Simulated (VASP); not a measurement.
# TiZn (P4mm) in VASP: single point with r2SCAN

Aim: the single point of TiZn with r2SCAN.

All numbers are computed with VASP 6.6.1; they aren't measurements. Logs are shortened: lines on timing, memory, paths and dates and some standing lists are left out, and cuts for length are marked.

## (1) The cell of the first run

It takes space group P4mm (No. 99, tetragonal). The conventional cell has a = 3.121 Å, b = 3.121 Å, c = 3.121 Å, α = 90.00°, β = 90.00°, γ = 90.00°. Within 3.5 Å of Ti (site symmetry 4mm) lie 8 Zn at 2.67 to 2.74 Å and 6 Ti at 3.12 Å. Zn (site symmetry 4mm) has 8 Ti at 2.67 to 2.74 Å and 6 Zn at 3.12 Å within 3.5 Å.

## (2) Single point, r2SCAN (mode 4 frozen in at -0.034 Å and mode 5 at +0.000 Å (largest displacements))

Contents of POSCAR:

```
TiZn
1.0
    3.1214322855      0.0000000000      0.0000000000
    0.0000000000      3.1214322855      0.0000000000
    0.0000000000      0.0000000000      3.1214322855
Ti Zn
1 1
Direct
    0.4892677473      0.5000000000      0.5000000000
    0.0078574601      0.0000000000      0.0000000000
```

Contents of INCAR.step1:

```
  PREC = Accurate
  ENCUT = 520
  ISMEAR = 0
  SIGMA = 0.15
  LREAL = False
  LASPH = True
  NELM = 100
  NBANDS = 19
  GGA = PE
  ALGO = Normal
  EDIFF = 1E-4
  LWAVE = True
  LCHARG = False
```

Contents of INCAR.step2:

```
  PREC = Accurate
  ENCUT = 520
  EDIFF = 1E-7
  ISMEAR = 0
  SIGMA = 0.15
  LREAL = False
  LASPH = True
  NELM = 100
  ALGO = Normal
  ISIF = 2
  LWAVE = False
  LCHARG = False
  METAGGA = R2SCAN
  LMIXTAU = True
  NBANDS = 19
  ISTART = 1
```

Contents of KPOINTS:

```
Automatic mesh
0
Gamma
  14 14 14
```

Potentials or basis: VASP PAW PBE potentials, release 64 (Ti_sv, Zn).

Command:

```
$ cat potpaw_PBE.64/Ti_sv/POTCAR potpaw_PBE.64/Zn/POTCAR > POTCAR
$ cp INCAR.step1 INCAR
$ mpirun -np 1 vasp_std > vasp.out
$ cp INCAR.step2 INCAR
$ mpirun -np 1 vasp_std > vasp.out
```

OUTCAR:

```text
PREC = Accurate
   ENCUT = 520
   EDIFF = 1E-7
   ISMEAR = 0
   LREAL = False
   LASPH = True
   NELM = 100
   ISIF = 2
   METAGGA = R2SCAN
   ISTART = 1

 ion  position               nearest neighbor table
   1  0.489  0.500  0.500-   2 2.67   2 2.67   2 2.67   2 2.67   2 2.74   2 2.74   2 2.74   2 2.74

   2  0.008  0.000  0.000-   1 2.67   1 2.67   1 2.67   1 2.67   1 2.74   1 2.74   1 2.74   1 2.74

  LATTYP: Found a simple cubic cell.
 ALAT       =     3.1214322855

  Lattice vectors:

 A1 = (   3.1214322855,   0.0000000000,   0.0000000000)
 A2 = (   0.0000000000,   3.1214322855,   0.0000000000)
 A3 = (   0.0000000000,   0.0000000000,   3.1214322855)

Analysis of symmetry for initial positions (statically):
=====================================================================
 Subroutine PRICEL returns:
 Original cell was already a primitive cell.

 Routine SETGRP: Setting up the symmetry group for a
 simple cubic supercell.

 Subroutine GETGRP returns: Found  8 space group operations
 (whereof  8 operations were pure point group operations)
 out of a pool of 48 trial point group operations.

The static configuration has the point symmetry C_4v.

Analysis of symmetry for dynamics (positions and initial velocities):
=====================================================================
 Subroutine PRICEL returns:
 Original cell was already a primitive cell.

 Routine SETGRP: Setting up the symmetry group for a
 simple cubic supercell.

 Subroutine GETGRP returns: Found  8 space group operations
 (whereof  8 operations were pure point group operations)
 out of a pool of 48 trial point group operations.

The dynamic configuration has the point symmetry C_4v.

 Subroutine INISYM returns: Found  8 space group operations
 (whereof  8 operations are pure point group operations),
 and found     1 'primitive' translations

----------------------------------------------------------------------------------------

                                     Primitive cell

  volume of cell :      30.4132

  direct lattice vectors                    reciprocal lattice vectors
     3.121432286  0.000000000  0.000000000     0.320365752  0.000000000  0.000000000
     0.000000000  3.121432286  0.000000000     0.000000000  0.320365752  0.000000000
     0.000000000  0.000000000  3.121432286     0.000000000  0.000000000  0.320365752

  length of vectors
     3.121432286  3.121432286  3.121432286     0.320365752  0.320365752  0.320365752

  position of ions in fractional coordinates (direct lattice)
     0.489267747  0.500000000  0.500000000
     0.007857460  0.000000000  0.000000000

  ion indices of the primitive-cell ions
   primitive index   ion index
                 1           1
                 2           2

----------------------------------------------------------------------------------------

 KPOINTS: Automatic mesh

Automatic generation of k-mesh.
 Grid dimensions read from file:
 generate k-points for:   14   14   14

 Generating k-lattice:

  Cartesian coordinates                     Fractional coordinates (reciprocal lattice)
     0.022883268  0.000000000  0.000000000     0.071428571  0.000000000  0.000000000
     0.000000000  0.022883268  0.000000000     0.000000000  0.071428571  0.000000000
     0.000000000  0.000000000  0.022883268     0.000000000  0.000000000  0.071428571

  Length of vectors
     0.022883268  0.022883268  0.022883268

  Shift w.r.t. Gamma in fractional coordinates (k-lattice)
     0.000000000  0.000000000  0.000000000

 Subroutine IBZKPT returns following result:
 ===========================================

 Found    288 irreducible k-points:

 Following reciprocal coordinates:
            Coordinates               Weight
  0.000000  0.000000  0.000000      1.000000
  0.071429  0.000000  0.000000      2.000000
  0.000000  0.071429  0.000000      4.000000
  0.142857  0.000000  0.000000      2.000000
  0.000000  0.142857  0.000000      4.000000
  0.214286  0.000000  0.000000      2.000000
[... 16 lines left out ...]
  0.071429  0.000000  0.214286      8.000000
  0.285714  0.071429  0.000000      8.000000
 [... further k-points ...]
   k-points           NKPTS =    288   k-points in BZ     NKDIM =    288   number of bands    NBANDS=     19
   number of dos      NEDOS =    301   number of ions     NIONS =      2
   total plane-waves  NPLWV =  13824
   dimension x,y,z NGX =    24 NGY =   24 NGZ =   24
   dimension x,y,z NGXF=    48 NGYF=   48 NGZF=   48
   ions per type =               1   1
   NGX,Y,Z   is equivalent  to a cutoff of  12.78, 12.78, 12.78 a.u.
   NGXF,Y,Z  is equivalent  to a cutoff of  25.56, 25.56, 25.56 a.u.
 SYSTEM =  unknown system
   PREC   = accura    normal or accurate (medium, high low for compatibility)
   ISTART =      1    job   : 0-new  1-cont  2-samecut
   ICHARG =      0    charge: 1-file 2-atom 10-const
   ISPIN  =      1    spin polarized calculation?
   LNONCOLLINEAR =      F non collinear calculations
   LSORBIT =      F    spin-orbit coupling
   LASPH  =      T    aspherical Exc in radial PAW
   ENCUT  =  520.0 eV  38.22 Ry    6.18 a.u.   5.80  5.80  5.80*2*pi/ulx,y,z
   NELM   =    100;   NELMIN=  2; NELMDL=  0     # of ELM steps
   EDIFF  = 0.1E-06   stopping-criterion for ELM
   LREAL  =      F    real-space projection
   EDIFFG = 0.1E-05   stopping-criterion for IOM
   NSW    =      0    number of steps for IOM
   IBRION =     -1    ionic relax: 0-MD 1-quasi-New 2-CG
   NFREE  =      0    steps in history (QN), initial steepest desc. (CG)
   ISIF   =      2    stress and relaxation
   ISYM   =      2    0-nonsym 1-usesym 2-fastsym
   POTIM  = 0.5000    time-step for ionic-motion
   TEBEG  =    0.0;   TEEND  =   0.0 temperature during run
   PSTRESS=    0.0 pullay stress
   NELECT =      24.0000    total number of electrons
   NUPDOWN=      -1.0000    fix difference up-down
   EMIN   =  10.00;   EMAX   =-10.00  energy-range for DOS
   EFERMI =   0.00;   METHOD = LEGACY
   ISMEAR =     0;   SIGMA  =   0.15  broadening in eV -4-tet -1-fermi 0-gaus
   EFERMI_NEDOS =   21; number of points for ismear=-14 and -15
   IALGO  =     38    algorithm
   IMIX   =      4    mixing-type and parameters
     AMIX     =   0.40;   BMIX     =  1.00
     AMIX_MAG =   1.60;   BMIX_MAG =  1.00
  volume/ion in A,a.u.               =      15.21       102.62
  Fermi-wavevector in a.u.,A,eV,Ry     =   1.512834  2.858842 31.139208  2.288667
  Thomas-Fermi vector in A             =   2.622706
   LORBIT       =      0    0 simple, 1 ext, 2 COOP (PROOUT), +10 PAW based schemes
   METAGGA = R2SCAN    functional components
   LHFCALC =     F    Hartree Fock is set to
   AEXX    =    0.0000 exact exchange contribution
   IVDW    =     0    specifies the selected vdW correction
   LEPSILON=     F    determine dielectric tensor
   LRPA    =     F    only Hartree local field effects (RPA)
 non-spin polarized calculation
 Gauss-broadening in eV      SIGMA  =   0.15
  energy-cutoff  :      520.00
  volume of cell :       30.41
 maximum number of plane-waves:       840
 NGX is ok and might be reduce to    24
   NGX = 11   NGY = 11   NGZ = 11

 number of electron      23.9999993 magnetization

 Free energy of the ion-electron system (eV)
  ---------------------------------------------------
  ext. energy  EPLUGINS =         0.00000000
  ---------------------------------------------------
  free energy    TOTEN  =       -22.31490561 eV

  energy without entropy =      -22.30859649  energy(sigma->0) =      -22.31175105

 E-fermi :   6.2450     XC(G=0): -12.9461

 val. band max:        6.2439599804   @ k =   0.2143   0.0714   0.5000
 cond. band min:       6.2470075731   @ k =   0.4286   0.0000   0.5000
 fundamental gap:      0.0030475927
 Fermi energy:         6.2449612279

 k-point     1 :       0.0000    0.0000    0.0000
  band No.  band energies     occupation
      1     -53.0923      2.00000
      2     -28.2063      2.00000
      3     -28.2059      2.00000
      4     -28.2059      2.00000
      5      -2.7871      2.00000
      6      -1.5292      2.00000
[... 11 lines left out ...]
     18      12.9910      0.00000
     19      19.0901      0.00000

 k-point     2 :       0.0714    0.0000    0.0000
  band No.  band energies     occupation
      1     -53.0914      2.00000
      2     -28.2168      2.00000
      3     -28.2051      2.00000
      4     -28.2051      2.00000
      5      -2.6958      2.00000
      6      -1.5207      2.00000
[... 11 lines left out ...]
     18      13.1897      0.00000
     19      19.0400      0.00000

 k-point     3 :       0.0000    0.0714    0.0000
  band No.  band energies     occupation
      1     -53.0914      2.00000
      2     -28.2164      2.00000
      3     -28.2055      2.00000
      4     -28.2051      2.00000
      5      -2.6958      2.00000
      6      -1.5178      2.00000
[... 11 lines left out ...]
     18      13.2108      0.00000
     19      19.0298      0.00000

 k-point     4 :       0.1429    0.0000    0.0000
  band No.  band energies     occupation
      1     -53.0887      2.00000
      2     -28.2459      2.00000
      3     -28.2027      2.00000
      4     -28.2027      2.00000
      5      -2.4282      2.00000
      6      -1.4968      2.00000
[... 11 lines left out ...]
     18      13.7782      0.00000
     19      18.8573      0.00000

 k-point     5 :       0.0000    0.1429    0.0000
  band No.  band energies     occupation
      1     -53.0887      2.00000
      2     -28.2455      2.00000
      3     -28.2031      2.00000
      4     -28.2027      2.00000
      5      -2.4279      2.00000
      6      -1.4938      2.00000
[... 11 lines left out ...]
     18      13.7955      0.00000
     19      18.8472      0.00000
[... 334 lines left out ...]
      2     -28.2868      2.00000
      3     -28.2095      2.00000
      4     -28.1984      2.00000
      5      -1.9396      2.00000
      6      -1.4481      2.00000
[... 11 lines left out ...]
     18      14.7597      0.00000
     19      18.8289      0.00000

 k-point    22 :       0.0000    0.2143    0.0714
  band No.  band energies     occupation
      1     -53.0839      2.00000
      2     -28.2864      2.00000
      3     -28.2095      2.00000
      4     -28.1988      2.00000
      5      -1.9389      2.00000
      6      -1.4454      2.00000
[... 11 lines left out ...]
     18      14.7719      0.00000
     19      18.8148      0.00000

 k-point    23 :       0.0714    0.0000    0.2143
  band No.  band energies     occupation
      1     -53.0839      2.00000
      2     -28.2864      2.00000
      3     -28.2098      2.00000
      4     -28.1984      2.00000
      5      -1.9390      2.00000
      6      -1.4455      2.00000
[... 11 lines left out ...]
     18      14.7623      0.00000
     19      18.8256      0.00000

 k-point    24 :       0.2857    0.0714    0.0000
  band No.  band energies     occupation
      1     -53.0796      2.00000
      2     -28.3329      2.00000
      3     -28.2055      2.00000
      4     -28.1946      2.00000
      5      -1.5673      2.00000
      6      -1.4095      2.00000
[... 11 lines left out ...]
     18      15.7297      0.00000
     19      18.5634      0.00000

 [... further k-points ...]

------------------------ aborting loop because EDIFF is reached ----------------------------------------

  FORCE on cell =-STRESS in cart. coord.  units (eV):
  Direction    XX          YY          ZZ          XY          YZ          ZX
  --------------------------------------------------------------------------------------
  -------------------------------------------------------------------------------------
  Total        0.1277413      0.1255768      0.1255768     -0.0000000     -0.0000000     -0.0000000
  in kB        6.7294586      6.6154325      6.6154325     -0.0000000     -0.0000000     -0.0000000
  external PRESSURE =       6.6534412 kB  Pullay stress =       0.0000000 kB

 VOLUME and BASIS-vectors are now :
 -----------------------------------------------------------------------------
  energy-cutoff  :      520.00
  volume of cell :       30.41
      direct lattice vectors                 reciprocal lattice vectors
     3.121432286  0.000000000  0.000000000     0.320365752  0.000000000  0.000000000
     0.000000000  3.121432286  0.000000000     0.000000000  0.320365752  0.000000000
     0.000000000  0.000000000  3.121432286     0.000000000  0.000000000  0.320365752

 POSITION                                       TOTAL-FORCE (eV/Angst)
 -----------------------------------------------------------------------------------
      1.52722      1.56072      1.56072         0.330408      0.000000     -0.000000
      0.02453      0.00000      0.00000        -0.330408      0.000000      0.000000
 -----------------------------------------------------------------------------------
    total drift:                                0.000077      0.000000      0.000017

  FREE ENERGIE OF THE ION-ELECTRON SYSTEM (eV)
  ---------------------------------------------------
  free  energy   TOTEN  =       -22.3149056118 eV

  energy  without entropy=      -22.3085964883  energy(sigma->0) =      -22.31175105
```

Run time: 4.7 min. Hardware: 1 thread of Intel Xeon Platinum 8259CL at 2.50GHz (Skylake/Cascade Lake), shared host; peak memory 0.28 GiB.

What came out:

```
Free energy            : -22.3149 eV
Pressure               : 0.7 GPa
Largest force          : 0.330 eV/Å
Band gap on the k mesh : zero (band 12 reaches 6.24 eV, above the bottom of band 13 at 5.98 eV)
```

Forces on the atoms (eV/Å):
```
Ti   0.330  0.000  0.000
Zn  -0.330  0.000  0.000
```

Levels at points of the mesh, in eV from the Fermi level:
```tsv
k point	band 9	band 10	band 11	band 12	band 13	band 14	band 15	band 16
(0.00, 0.00, 0.00)	-7.22	-7.22	-0.64	-0.63	2.44	2.44	2.44	6.73
(0.50, 0.00, 0.00)	-7.18	-4.84	-4.53	-0.46	0.74	0.74	2.43	3.48
(0.00, 0.50, 0.00)	-7.17	-4.83	-4.54	-0.46	0.74	0.75	2.44	3.48
(0.50, 0.50, 0.00)	-6.99	-3.87	-0.94	-0.93	-0.24	1.66	1.67	3.01
(0.00, 0.50, 0.50)	-6.99	-3.88	-0.93	-0.93	-0.26	1.67	1.67	3.01
(0.50, 0.50, 0.50)	-6.98	-2.41	-2.40	-2.40	2.35	3.08	3.08	5.80
```

Caveat: the cell differs from its parent crystal (mode 4 frozen in at -0.034 Å and mode 5 at +0.000 Å (largest displacements)); the PAW data sets were made with another functional, which shifts forces and pressure a little.
